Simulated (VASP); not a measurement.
# GePbO3 (Pm-3m) in VASP: further runs

The runs below take GePbO3 through single point, with BLYP, PBEsol, LDA.

Everything below comes from runs of VASP 6.6.1. Logs are shortened: lines on timing, memory, paths and dates and some standing lists are left out, and cuts for length are marked.

**1. The structure**

The structure is cubic, space group Pm-3m (No. 221). Conventional cell: a = 3.888 Å, b = 3.888 Å, c = 3.888 Å, α = 90.00°, β = 90.00°, γ = 90.00°. Ge (site symmetry m-3m) is surrounded by 6 O at 1.94 Å. Around Pb (site symmetry m-3m) lie 12 O at 2.75 Å. Around O (site symmetry 4/mmm) lie 2 Ge at 1.94 Å.

The cell comes from a database or a generator and needn't be the stable form of this composition.

**2. Single point, BLYP**

File INCAR:

```
SYSTEM = GePbO3
PREC = Accurate
ENCUT = 520
EDIFF = 1E-6
ISMEAR = -1
SIGMA = 0.3
LREAL = .False.
LASPH = .True.
NELM = 100
ALGO = Normal
ISIF = 2
LWAVE = .False.
LCHARG = .False.
GGA = B5
ALDAX = 1.0
AGGAX = 1.0
AGGAC = 1.0
ALDAC = 0.0
NBANDS = 31
```

File KPOINTS:

```
Automatic mesh
0
Gamma
  5 5 5
  0 0 0
```

File POSCAR:

```
GePbO3
1.0
    3.8884400000      0.0000000000      0.0000000000
    0.0000000000      3.8884400000      0.0000000000
    0.0000000000      0.0000000000      3.8884400000
Ge Pb O
1 1 3
Direct
    0.5000000000      0.5000000000      0.5000000000
    0.0000000000      0.0000000000      0.0000000000
    0.0000000000      0.5000000000      0.5000000000
    0.5000000000      0.5000000000      0.0000000000
    0.5000000000      0.0000000000      0.5000000000
```

Potentials or basis: VASP PAW PBE potentials, release 64 (Ge_d, Pb_d, O).

The run is started by

```console
> cat potpaw_PBE.64/Ge_d/POTCAR potpaw_PBE.64/Pb_d/POTCAR potpaw_PBE.64/O/POTCAR > POTCAR
> mpirun -np 1 vasp_std > vasp.out
```

OUTCAR:

```text
SYSTEM = GePbO3
   PREC = Accurate
   ENCUT = 520
   EDIFF = 1E-6
   ISMEAR = -1
   LREAL = .False.
   LASPH = .True.
   NELM = 100
   ISIF = 2
   GGA = B5

 ion  position               nearest neighbor table
   1  0.500  0.500  0.500-   3 1.94   4 1.94   5 1.94   4 1.94   5 1.94   3 1.94   2 3.37   2 3.37
                             2 3.37   2 3.37   2 3.37   2 3.37   2 3.37   2 3.37
   2  0.000  0.000  0.000-   3 2.75   4 2.75   5 2.75   3 2.75   5 2.75   3 2.75   4 2.75   3 2.75
                             4 2.75   5 2.75   5 2.75   4 2.75   1 3.37   1 3.37   1 3.37   1 3.37
   3  0.000  0.500  0.500-   1 1.94   1 1.94   2 2.75   2 2.75   2 2.75   2 2.75
   4  0.500  0.500  0.000-   1 1.94   1 1.94   2 2.75   2 2.75   2 2.75   2 2.75
   5  0.500  0.000  0.500-   1 1.94   1 1.94   2 2.75   2 2.75   2 2.75   2 2.75

  LATTYP: Found a simple cubic cell.
 ALAT       =     3.8884400000

  Lattice vectors:

 A1 = (   3.8884400000,   0.0000000000,   0.0000000000)
 A2 = (   0.0000000000,   3.8884400000,   0.0000000000)
 A3 = (   0.0000000000,   0.0000000000,   3.8884400000)

Analysis of symmetry for initial positions (statically):
=====================================================================
 Subroutine PRICEL returns:
 Original cell was already a primitive cell.

 Routine SETGRP: Setting up the symmetry group for a
 simple cubic supercell.

 Subroutine GETGRP returns: Found 48 space group operations
 (whereof 48 operations were pure point group operations)
 out of a pool of 48 trial point group operations.

The static configuration has the point symmetry O_h .

Analysis of symmetry for dynamics (positions and initial velocities):
=====================================================================
 Subroutine PRICEL returns:
 Original cell was already a primitive cell.

 Routine SETGRP: Setting up the symmetry group for a
 simple cubic supercell.

 Subroutine GETGRP returns: Found 48 space group operations
 (whereof 48 operations were pure point group operations)
 out of a pool of 48 trial point group operations.

The dynamic configuration has the point symmetry O_h .

 Subroutine INISYM returns: Found 48 space group operations
 (whereof 48 operations are pure point group operations),
 and found     1 'primitive' translations

----------------------------------------------------------------------------------------

                                     Primitive cell

  volume of cell :      58.7931

  direct lattice vectors                    reciprocal lattice vectors
     3.888440000  0.000000000  0.000000000     0.257172542  0.000000000  0.000000000
     0.000000000  3.888440000  0.000000000     0.000000000  0.257172542  0.000000000
     0.000000000  0.000000000  3.888440000     0.000000000  0.000000000  0.257172542

  length of vectors
     3.888440000  3.888440000  3.888440000     0.257172542  0.257172542  0.257172542

  position of ions in fractional coordinates (direct lattice)
     0.500000000  0.500000000  0.500000000
     0.000000000  0.000000000  0.000000000
     0.000000000  0.500000000  0.500000000
     0.500000000  0.500000000  0.000000000
     0.500000000  0.000000000  0.500000000

  ion indices of the primitive-cell ions
   primitive index   ion index
                 1           1
                 2           2
                 3           3
                 4           4
                 5           5

----------------------------------------------------------------------------------------

 KPOINTS: Automatic mesh

Automatic generation of k-mesh.
 Grid dimensions read from file:
 generate k-points for:    5    5    5

 Generating k-lattice:

  Cartesian coordinates                     Fractional coordinates (reciprocal lattice)
     0.051434508  0.000000000  0.000000000     0.200000000  0.000000000  0.000000000
     0.000000000  0.051434508  0.000000000     0.000000000  0.200000000  0.000000000
     0.000000000  0.000000000  0.051434508     0.000000000  0.000000000  0.200000000

  Length of vectors
     0.051434508  0.051434508  0.051434508

  Shift w.r.t. Gamma in fractional coordinates (k-lattice)
     0.000000000  0.000000000  0.000000000

 Subroutine IBZKPT returns following result:
 ===========================================

 Found     10 irreducible k-points:

 Following reciprocal coordinates:
            Coordinates               Weight
  0.000000  0.000000  0.000000      1.000000
  0.200000  0.000000  0.000000      6.000000
  0.400000  0.000000  0.000000      6.000000
  0.200000  0.200000  0.000000     12.000000
  0.400000  0.200000  0.000000     24.000000
  0.400000  0.400000  0.000000     12.000000
  0.200000  0.200000  0.200000      8.000000
  0.400000  0.200000  0.200000     24.000000
  0.400000  0.400000  0.200000     24.000000
  0.400000  0.400000  0.400000      8.000000
   k-points           NKPTS =     10   k-points in BZ     NKDIM =     10   number of bands    NBANDS=     31
   number of dos      NEDOS =    301   number of ions     NIONS =      5
   total plane-waves  NPLWV =  27000
   dimension x,y,z NGX =    30 NGY =   30 NGZ =   30
   dimension x,y,z NGXF=    60 NGYF=   60 NGZF=   60
   ions per type =               1   1   3
   NGX,Y,Z   is equivalent  to a cutoff of  12.83, 12.83, 12.83 a.u.
   NGXF,Y,Z  is equivalent  to a cutoff of  25.65, 25.65, 25.65 a.u.
 SYSTEM =  GePbO3
   PREC   = accura    normal or accurate (medium, high low for compatibility)
   ISTART =      0    job   : 0-new  1-cont  2-samecut
   ICHARG =      2    charge: 1-file 2-atom 10-const
   ISPIN  =      1    spin polarized calculation?
   LNONCOLLINEAR =      F non collinear calculations
   LSORBIT =      F    spin-orbit coupling
   LASPH  =      T    aspherical Exc in radial PAW
   ENCUT  =  520.0 eV  38.22 Ry    6.18 a.u.   7.23  7.23  7.23*2*pi/ulx,y,z
   NELM   =    100;   NELMIN=  2; NELMDL= -5     # of ELM steps
   EDIFF  = 0.1E-05   stopping-criterion for ELM
   LREAL  =      F    real-space projection
   EDIFFG = 0.1E-04   stopping-criterion for IOM
   NSW    =      0    number of steps for IOM
   IBRION =     -1    ionic relax: 0-MD 1-quasi-New 2-CG
   NFREE  =      0    steps in history (QN), initial steepest desc. (CG)
   ISIF   =      2    stress and relaxation
   ISYM   =      2    0-nonsym 1-usesym 2-fastsym
   POTIM  = 0.5000    time-step for ionic-motion
   TEBEG  =    0.0;   TEEND  =   0.0 temperature during run
   PSTRESS=    0.0 pullay stress
   NELECT =      46.0000    total number of electrons
   NUPDOWN=      -1.0000    fix difference up-down
   EMIN   =  10.00;   EMAX   =-10.00  energy-range for DOS
   EFERMI =   0.00;   METHOD = LEGACY
   ISMEAR =    -1;   SIGMA  =   0.30  broadening in eV -4-tet -1-fermi 0-gaus
   EFERMI_NEDOS =   21; number of points for ismear=-14 and -15
   IALGO  =     38    algorithm
   IMIX   =      4    mixing-type and parameters
     AMIX     =   0.40;   BMIX     =  1.00
     AMIX_MAG =   1.60;   BMIX_MAG =  1.00
  volume/ion in A,a.u.               =      11.76        79.35
  Fermi-wavevector in a.u.,A,eV,Ry     =   1.508523  2.850696 30.961999  2.275643
  Thomas-Fermi vector in A             =   2.618966
   LORBIT       =      0    0 simple, 1 ext, 2 COOP (PROOUT), +10 PAW based schemes
   GGA     = B5    functional components
   LHFCALC =     F    Hartree Fock is set to
   AEXX    =    0.0000 exact exchange contribution
   IVDW    =     0    specifies the selected vdW correction
   LEPSILON=     F    determine dielectric tensor
   LRPA    =     F    only Hartree local field effects (RPA)
 non-spin polarized calculation
  energy-cutoff  :      520.00
  volume of cell :       58.79
 maximum number of plane-waves:      1595
 NGX is ok and might be reduce to    30
   NGX = 15   NGY = 15   NGZ = 15

 number of electron      46.0000028 magnetization

 Free energy of the ion-electron system (eV)
  ---------------------------------------------------
  ext. energy  EPLUGINS =         0.00000000
  ---------------------------------------------------
  free energy    TOTEN  =       -27.12807519 eV

  energy without entropy =      -27.03142684  energy(sigma->0) =      -27.07975101

 E-fermi :   7.6184     XC(G=0): -11.3476

 val. band max:        6.4783410260   @ k =   0.4000   0.2000   0.0000
 cond. band min:       7.9350984787   @ k =   0.2000   0.0000   0.0000
 fundamental gap:      1.4567574527
 Fermi energy:         7.6184060036

 k-point     1 :       0.0000    0.0000    0.0000
  band No.  band energies     occupation
      1     -17.7109      2.00000
      2     -17.7109      2.00000
      3     -17.4801      2.00000
      4     -17.4801      2.00000
      5     -17.4801      2.00000
      6     -12.4609      2.00000
[... 23 lines left out ...]
     30      19.6677      0.00000
     31      19.6677      0.00000

 k-point     2 :       0.2000    0.0000    0.0000
  band No.  band energies     occupation
      1     -17.7105      2.00000
      2     -17.6856      2.00000
      3     -17.4819      2.00000
      4     -17.4819      2.00000
      5     -17.4800      2.00000
      6     -12.2525      2.00000
[... 23 lines left out ...]
     30      19.3820      0.00000
     31      19.3840      0.00000

 k-point     3 :       0.4000    0.0000    0.0000
  band No.  band energies     occupation
      1     -17.7098      2.00000
      2     -17.6444      2.00000
      3     -17.4849      2.00000
      4     -17.4849      2.00000
      5     -17.4798      2.00000
      6     -11.7159      2.00000
[... 23 lines left out ...]
     30      19.1691      0.00000
     31      19.4327      0.00000

 k-point     4 :       0.2000    0.2000    0.0000
  band No.  band energies     occupation
      1     -17.6980      2.00000
      2     -17.6719      2.00000
      3     -17.4839      2.00000
      4     -17.4819      2.00000
      5     -17.4818      2.00000
      6     -12.0578      2.00000
[... 159 lines left out ...]
     30      17.9600      0.00000
     31      20.6319      0.00000

 k-point     9 :       0.4000    0.4000    0.2000
  band No.  band energies     occupation
      1     -17.6505      2.00000
      2     -17.6045      2.00000
      3     -17.4904      2.00000
      4     -17.4869      2.00000
      5     -17.4869      2.00000
      6     -11.0320      2.00000
[... 23 lines left out ...]
     30      17.3491      0.00000
     31      22.0478      0.00000

 k-point    10 :       0.4000    0.4000    0.4000
  band No.  band energies     occupation
      1     -17.6044      2.00000
      2     -17.6044      2.00000
      3     -17.4902      2.00000
      4     -17.4900      2.00000
      5     -17.4900      2.00000
      6     -10.8036      2.00000
[... 23 lines left out ...]
     30      16.1967      0.00000
     31      23.1304      0.00000

------------------------ aborting loop because EDIFF is reached ----------------------------------------

  FORCE on cell =-STRESS in cart. coord.  units (eV):
  Direction    XX          YY          ZZ          XY          YZ          ZX
  --------------------------------------------------------------------------------------
  -------------------------------------------------------------------------------------
  Total        3.1664537      3.1664537      3.1664537     -0.0000000     -0.0000000      0.0000000
  in kB       86.2894129     86.2894129     86.2894129     -0.0000000     -0.0000000      0.0000000
  external PRESSURE =      86.2894129 kB  Pullay stress =       0.0000000 kB

 VOLUME and BASIS-vectors are now :
 -----------------------------------------------------------------------------
  energy-cutoff  :      520.00
  volume of cell :       58.79
      direct lattice vectors                 reciprocal lattice vectors
     3.888440000  0.000000000  0.000000000     0.257172542  0.000000000  0.000000000
     0.000000000  3.888440000  0.000000000     0.000000000  0.257172542  0.000000000
     0.000000000  0.000000000  3.888440000     0.000000000  0.000000000  0.257172542

 POSITION                                       TOTAL-FORCE (eV/Angst)
 -----------------------------------------------------------------------------------
      1.94422      1.94422      1.94422         0.000000      0.000000      0.000000
      0.00000      0.00000      0.00000         0.000000      0.000000      0.000000
      0.00000      1.94422      1.94422         0.000000      0.000000      0.000000
      1.94422      1.94422      0.00000         0.000000      0.000000      0.000000
      1.94422      0.00000      1.94422         0.000000      0.000000      0.000000
 -----------------------------------------------------------------------------------
    total drift:                                0.000000      0.000000     -0.000000

  FREE ENERGIE OF THE ION-ELECTRON SYSTEM (eV)
  ---------------------------------------------------
  free  energy   TOTEN  =       -27.1280751885 eV

  energy  without entropy=      -27.0314268383  energy(sigma->0) =      -27.07975101
```

Wall time 25 s (1 thread of Intel Xeon Platinum 8488C (Sapphire Rapids), shared host); peak memory 0.17 GiB.

Results:

- Free energy: -27.1281 eV
- Pressure: 8.6 GPa
- Band gap on the k mesh: none (metal or under the smearing width)

Levels at points of the mesh, in eV from the Fermi level:
| k point | band 21 | band 22 | band 23 | band 24 | band 25 | band 26 |
| --- | --- | --- | --- | --- | --- | --- |
| (0.00, 0.00, 0.00) | -2.19 | -2.19 | -2.19 | -1.41 | 7.37 | 7.37 |

Caveat: the PAW data sets were made with another functional, which shifts forces and pressure a little.

**3. Single point, PBEsol**

File INCAR:

```
SYSTEM = GePbO3
PREC     = Accurate       ! precision mode
ENCUT    = 520            ! plane-wave cutoff, eV
EDIFF    = 1E-6           ! SCF threshold, eV
ISMEAR   = -1             ! smearing method
SIGMA    = 0.3            ! smearing width, eV
LREAL    = .FALSE.        ! projectors in reciprocal space
LASPH    = .TRUE.         ! aspherical terms in the spheres
NELM     = 80             ! most SCF steps
ALGO     = Normal         ! electronic algorithm
ISIF     = 2              ! what is computed and relaxed
LWAVE    = .FALSE.        ! write WAVECAR
LCHARG   = .FALSE.        ! write CHGCAR
GGA      = PS             ! functional
NBANDS   = 31             ! bands
```

File KPOINTS:

```
Automatic mesh
0
G
  5 5 5
  0 0 0
```

POSCAR is that of step 2.

Potentials or basis: VASP PAW PBE potentials, release 64 (Ge_d, Pb_d, O).

The run is started by

```console
> cat potpaw_PBE.64/Ge_d/POTCAR potpaw_PBE.64/Pb_d/POTCAR potpaw_PBE.64/O/POTCAR > POTCAR
> mpirun -np 1 vasp_std > vasp.out
```

Run time: 13 s. Hardware: 1 thread of Intel Xeon Platinum 8488C (Sapphire Rapids), shared host; peak memory 0.17 GiB.

Results (log left out):

| Item | Value |
| --- | --- |
| Free energy | -31.5990 eV |
| Pressure | -5.1 GPa |
| Band gap on the k mesh | none (metal or under the smearing width) |

Levels at points of the mesh, in eV from the Fermi level:
```tsv
k point	band 19	band 20	band 21	band 22	band 23	band 24	band 25	band 26	band 27	band 28
(0.00, 0.00, 0.00)	-2.40	-2.40	-2.21	-2.21	-2.21	-1.42	7.34	7.34	7.34	9.48
```

Caveat: the PAW data sets were made with another functional, which shifts forces and pressure a little.

(Continued in part 2 of 2.)
